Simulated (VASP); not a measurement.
# NaMg4H8O8 (a cell with a defect) in VASP: a series of runs, part 2 of 2

VASP 6.6.1. Earlier steps stand in the parts before.

### 3 Single point, PBE

The input, INCAR:

```
PREC     = Accurate       # precision mode
ENCUT    = 520            # plane-wave cutoff, eV
EDIFF    = 1E-7           # SCF threshold, eV
ISMEAR   = -1             # smearing method
SIGMA    = 0.05           # smearing width, eV
LREAL    = Auto         
LASPH    = T              # aspherical terms in the spheres
NELM     = 100            # most SCF steps
ALGO     = Fast           # electronic algorithm
ISIF     = 2              # what is computed and relaxed
LWAVE    = F              # write WAVECAR
LCHARG   = F              # write CHGCAR
GGA      = PE             # functional
NBANDS   = 52             # bands
NELECT   = 70.0
```

The input, KPOINTS:

```
regular mesh
0
Gamma
  2 2 2
```

The input, POSCAR:

```
NaMg4H8O8
1.0
   -5.5153700000      0.0000000000      0.0000000000
    0.0000000000     -6.3404680000      0.0000000000
   -0.4219570000      0.0000000000      4.8720830000
Mg H O Na
4 8 8 1
Direct
    0.0016860807      0.4828343086     -0.0484194542
    0.5006828585      0.2403352320     -0.0333266167
    0.0170531797      0.9881209939     -0.0159592024
    0.4871987081      0.7144889645      0.0102027148
    0.1861584530      0.2051339284      0.5549343363
    0.8408655951      0.3061210558      0.3613387930
    0.7778209782      0.8441897921      0.7129810328
    0.2191374950      0.9500126878      0.3863113100
    0.2303202479      0.7015005305      0.5664536532
    0.8907484041      0.6678917747      0.3820200595
    0.6356860201      0.5108263179      0.5665564087
    0.2902772332      0.4399971330      0.3912456815
    0.1952686414      0.2286697404      0.7494957276
    0.8233138591      0.2467579612      0.1806482600
    0.6938471046      0.9547404915      0.8242448887
    0.3024789864      0.9743676775      0.2053271751
    0.1846599562      0.7323552921      0.7581709601
    0.8289581888      0.7239719505      0.2166366964
    0.6770158903      0.4849768223      0.7526817895
    0.3091685978      0.4698451478      0.1962806136
    0.6187347014      1.0083472674      1.4202284725
```

Potentials or basis: VASP PAW PBE potentials, release 64 (Mg, H, O, Na_pv).

The run is started by

```sh
$ cat potpaw_PBE.64/Mg/POTCAR potpaw_PBE.64/H/POTCAR potpaw_PBE.64/O/POTCAR potpaw_PBE.64/Na_pv/POTCAR > POTCAR
$ mpirun -np 1 vasp_std > vasp.out
```

OUTCAR:

```text
PREC = Accurate
   ENCUT = 520
   EDIFF = 1E-7
   ISMEAR = -1
   LREAL = Auto
   LASPH = T
   NELM = 100
   ISIF = 2
   GGA = PE
   NELECT = 70.0

 ion  position               nearest neighbor table
   1  0.002  0.483  0.952-  17 2.06  14 2.07  19 2.11  13 2.13  20 2.16  18 2.17   4 3.09   3 3.14
                             2 3.16   2 3.16   4 3.19   3 3.21
   2  0.501  0.240  0.967-  19 2.07  13 2.07  20 2.07  14 2.14  15 2.18  16 2.28  21 2.79   4 3.01
                            21 3.07   3 3.10   1 3.16   1 3.16   3 3.27   4 3.34
   3  0.017  0.988  0.984-  16 1.99  15 2.02  13 2.10  17 2.13  14 2.14   7 2.15  18 2.23  21 2.93
                             2 3.10   4 3.13   1 3.14   1 3.21   2 3.27   4 3.39
   4  0.487  0.714  0.010-  20 2.01  15 2.07  16 2.12  19 2.14  17 2.16  18 2.21   7 2.23  21 2.88
                             2 3.01   1 3.09   3 3.13   1 3.19   2 3.34   3 3.39
   5  0.186  0.205  0.555-  13 0.97
   6  0.841  0.306  0.361-  14 0.97
   7  0.778  0.844  0.713-  15 0.98   3 2.15   4 2.23
   8  0.219  0.950  0.386-  16 0.97
   9  0.230  0.702  0.566-  17 0.97
  10  0.891  0.668  0.382-  18 0.97
  11  0.636  0.511  0.567-  19 0.97
  12  0.290  0.440  0.391-  20 0.97
  13  0.195  0.229  0.749-   5 0.97   2 2.07   3 2.10   1 2.13
  14  0.823  0.247  0.181-   6 0.97   1 2.07   3 2.14   2 2.14  21 2.17
  15  0.694  0.955  0.824-   7 0.98   3 2.02   4 2.07  21 2.08   2 2.18
  16  0.302  0.974  0.205-   8 0.97   3 1.99   4 2.12  21 2.12   2 2.28
  17  0.185  0.732  0.758-   9 0.97   1 2.06   3 2.13   4 2.16
  18  0.829  0.724  0.217-  10 0.97   1 2.17   4 2.21   3 2.23  21 2.32
  19  0.677  0.485  0.753-  11 0.97   2 2.07   1 2.11   4 2.14
  20  0.309  0.470  0.196-  12 0.97   4 2.01   2 2.07   1 2.16
  21  0.619  0.008  0.420-  15 2.08  16 2.12  14 2.17  18 2.32   2 2.79   4 2.88   3 2.93   2 3.07

  LATTYP: Found a simple monoclinic cell.
 ALAT       =     4.8903211008
 B/A-ratio  =     1.2965340863
 C/A-ratio  =     1.1278134679
 COS(beta)  =    -0.0862841092

  Lattice vectors:

 A1 = (  -0.4219570000,   0.0000000000,   4.8720830000)
 A2 = (   0.0000000000,  -6.3404680000,   0.0000000000)
 A3 = (   5.5153700000,   0.0000000000,   0.0000000000)

Analysis of symmetry for initial positions (statically):
=====================================================================
 Subroutine PRICEL returns:
 Original cell was already a primitive cell.

 Routine SETGRP: Setting up the symmetry group for a
 simple monoclinic supercell.

 Subroutine GETGRP returns: Found  1 space group operations
 (whereof  1 operations were pure point group operations)
 out of a pool of  4 trial point group operations.

The static configuration has the point symmetry C_1 .

Analysis of symmetry for dynamics (positions and initial velocities):
=====================================================================
 Subroutine PRICEL returns:
 Original cell was already a primitive cell.

 Routine SETGRP: Setting up the symmetry group for a
 simple monoclinic supercell.

 Subroutine GETGRP returns: Found  1 space group operations
 (whereof  1 operations were pure point group operations)
 out of a pool of  4 trial point group operations.

The dynamic configuration has the point symmetry C_1 .

 Subroutine INISYM returns: Found  1 space group operations
 (whereof  1 operations are pure point group operations),
 and found     1 'primitive' translations

----------------------------------------------------------------------------------------

                                     Primitive cell
[... 96 lines left out ...]
   total plane-waves  NPLWV =  72576
   dimension x,y,z NGX =    42 NGY =   48 NGZ =   36
   dimension x,y,z NGXF=    84 NGYF=   96 NGZF=   72
   ions per type =               4   8   8   1
   NGX,Y,Z   is equivalent  to a cutoff of  12.66, 12.59, 12.24 a.u.
   NGXF,Y,Z  is equivalent  to a cutoff of  25.32, 25.17, 24.48 a.u.
 SYSTEM =  unknown system
   PREC   = accura    normal or accurate (medium, high low for compatibility)
   ISTART =      0    job   : 0-new  1-cont  2-samecut
   ICHARG =      2    charge: 1-file 2-atom 10-const
   ISPIN  =      1    spin polarized calculation?
   LNONCOLLINEAR =      F non collinear calculations
   LSORBIT =      F    spin-orbit coupling
   LASPH  =      T    aspherical Exc in radial PAW
   ENCUT  =  520.0 eV  38.22 Ry    6.18 a.u.  10.25 11.79  9.09*2*pi/ulx,y,z
   NELM   =    100;   NELMIN=  2; NELMDL= -5     # of ELM steps
   EDIFF  = 0.1E-06   stopping-criterion for ELM
   LREAL  =      T    real-space projection
   EDIFFG = 0.1E-05   stopping-criterion for IOM
   NSW    =      0    number of steps for IOM
   IBRION =     -1    ionic relax: 0-MD 1-quasi-New 2-CG
   NFREE  =      0    steps in history (QN), initial steepest desc. (CG)
   ISIF   =      2    stress and relaxation
   ISYM   =      2    0-nonsym 1-usesym 2-fastsym
   POTIM  = 0.5000    time-step for ionic-motion
   TEBEG  =    0.0;   TEEND  =   0.0 temperature during run
   PSTRESS=    0.0 pullay stress
   NELECT =      70.0000    total number of electrons
   NUPDOWN=      -1.0000    fix difference up-down
   EMIN   =  10.00;   EMAX   =-10.00  energy-range for DOS
   EFERMI =   0.00;   METHOD = LEGACY
   ISMEAR =    -1;   SIGMA  =   0.05  broadening in eV -4-tet -1-fermi 0-gaus
   EFERMI_NEDOS =   21; number of points for ismear=-14 and -15
   IALGO  =     68    algorithm
   IMIX   =      4    mixing-type and parameters
     AMIX     =   0.40;   BMIX     =  1.00
     AMIX_MAG =   1.60;   BMIX_MAG =  1.00
  volume/ion in A,a.u.               =       8.11        54.75
  Fermi-wavevector in a.u.,A,eV,Ry     =   1.217038  2.299867 20.152681  1.481180
  Thomas-Fermi vector in A             =   2.352371
   LORBIT       =      0    0 simple, 1 ext, 2 COOP (PROOUT), +10 PAW based schemes
   GGA     = PE    functional components
   LHFCALC =     F    Hartree Fock is set to
   AEXX    =    0.0000 exact exchange contribution
   IVDW    =     0    specifies the selected vdW correction
   LEPSILON=     F    determine dielectric tensor
   LRPA    =     F    only Hartree local field effects (RPA)
 non-spin polarized calculation
 RMM-DIIS sequential band-by-band and
  energy-cutoff  :      520.00
  volume of cell :      170.38
 maximum number of plane-waves:      4616
 NGX is ok and might be reduce to    42
   NGX = 21   NGY = 23   NGZ = 19

 number of electron      70.0000006 magnetization

 Free energy of the ion-electron system (eV)
  ---------------------------------------------------
  ext. energy  EPLUGINS =         0.00000000
  ---------------------------------------------------
  free energy    TOTEN  =      -111.49541302 eV

  energy without entropy =     -111.49541302  energy(sigma->0) =     -111.49541302

 E-fermi :   1.6151     XC(G=0):  -9.6738

 val. band max:        0.4552572411   @ k =   0.0000   0.0000   0.0000
 cond. band min:       4.5785143617   @ k =   0.0000   0.0000   0.0000
 fundamental gap:      4.1232571206
 Fermi energy:         1.6151494464

 k-point     1 :       0.0000    0.0000    0.0000
  band No.  band energies     occupation
      1     -19.9727      2.00000
      2     -19.9020      2.00000
      3     -19.8405      2.00000
      4     -17.7142      2.00000
      5     -17.0503      2.00000
      6     -16.9865      2.00000
[... 389 lines left out ...]
     46      11.6893      0.00000
     47      11.8837      0.00000
 [bands above 47 left out]

------------------------ aborting loop because EDIFF is reached ----------------------------------------

  FORCE on cell =-STRESS in cart. coord.  units (eV):
  Direction    XX          YY          ZZ          XY          YZ          ZX
  --------------------------------------------------------------------------------------
  -------------------------------------------------------------------------------------
  Total       -2.2557546     -2.6619496      3.0217757      1.5368180      1.8492035     -1.7125388
  in kB      -21.2124968    -25.0322429     28.4159489     14.4518144     17.3894020    -16.1042444
  external PRESSURE =      -5.9429303 kB  Pullay stress =       0.0000000 kB

 VOLUME and BASIS-vectors are now :
 -----------------------------------------------------------------------------
  energy-cutoff  :      520.00
  volume of cell :      170.38
      direct lattice vectors                 reciprocal lattice vectors
    -5.515370000  0.000000000  0.000000000    -0.181311499  0.000000000 -0.015702864
     0.000000000 -6.340468000  0.000000000     0.000000000 -0.157717064  0.000000000
    -0.421957000  0.000000000  4.872083000     0.000000000  0.000000000  0.205251019

 POSITION                                       TOTAL-FORCE (eV/Angst)
 -----------------------------------------------------------------------------------
     -0.41083     -3.06140      4.63618         0.003566      0.022035      0.004061
     -3.16935     -1.52384      4.70971        -0.007601      0.005923      0.011282
     -0.50928     -6.26515      4.79433         0.012244     -0.014771      0.004175
     -2.69139     -4.53019      0.04971         0.001266      0.006103     -0.001770
     -1.26089     -1.30065      2.70369         0.015242      0.019053     -0.119841
     -4.79015     -1.94095      1.76047        -0.018532     -0.042217      0.105335
[... 13 lines left out ...]
     -1.78800     -2.97904      0.95630        -0.005062     -0.032381     -0.123186
     -3.58987     -0.05293      2.04739         0.005301     -0.011376     -0.024640
 -----------------------------------------------------------------------------------
    total drift:                               -0.010513     -0.002382      0.005989

  FREE ENERGIE OF THE ION-ELECTRON SYSTEM (eV)
  ---------------------------------------------------
  free  energy   TOTEN  =      -111.4954130227 eV

  energy  without entropy=     -111.4954130226  energy(sigma->0) =     -111.49541302
```

Wall time 2.1 min (1 thread of Intel Xeon Platinum 8259CL at 2.50GHz (Skylake/Cascade Lake), shared host); peak memory 0.28 GiB.

Results:

| Item | Value |
| --- | --- |
| Free energy | -111.4954 eV |
| Largest force | 0.144 eV/Å |
| Band gap on the k mesh | 4.12 eV, direct |

Forces on the atoms (eV/Å):
```
Mg   0.004  0.022  0.004
Mg  -0.008  0.006  0.011
Mg   0.012 -0.015  0.004
Mg   0.001  0.006 -0.002
H    0.015  0.019 -0.120
H   -0.019 -0.042  0.105
H   -0.047  0.094 -0.067
H    0.044  0.014  0.112
H   -0.027  0.022 -0.115
H   -0.048  0.047  0.100
H    0.032 -0.017 -0.107
H    0.006  0.022  0.116
O   -0.024 -0.018  0.126
O    0.013  0.036 -0.129
O    0.038 -0.078  0.114
O   -0.029 -0.012 -0.133
O    0.028 -0.029  0.129
O    0.044 -0.045 -0.116
O   -0.037  0.013  0.114
O   -0.005 -0.032 -0.123
Na   0.005 -0.011 -0.025
```

Caveat: the k mesh is coarse (spacing up to 0.64 Å⁻¹), so the values aren't converged; the cell carries a net charge on a neutralising background, which shifts energy and pressure; the cell is charged against a uniform background, so pressure and absolute levels hang on convention. PBE gaps usually lie below the measured ones, often by a third to a half.
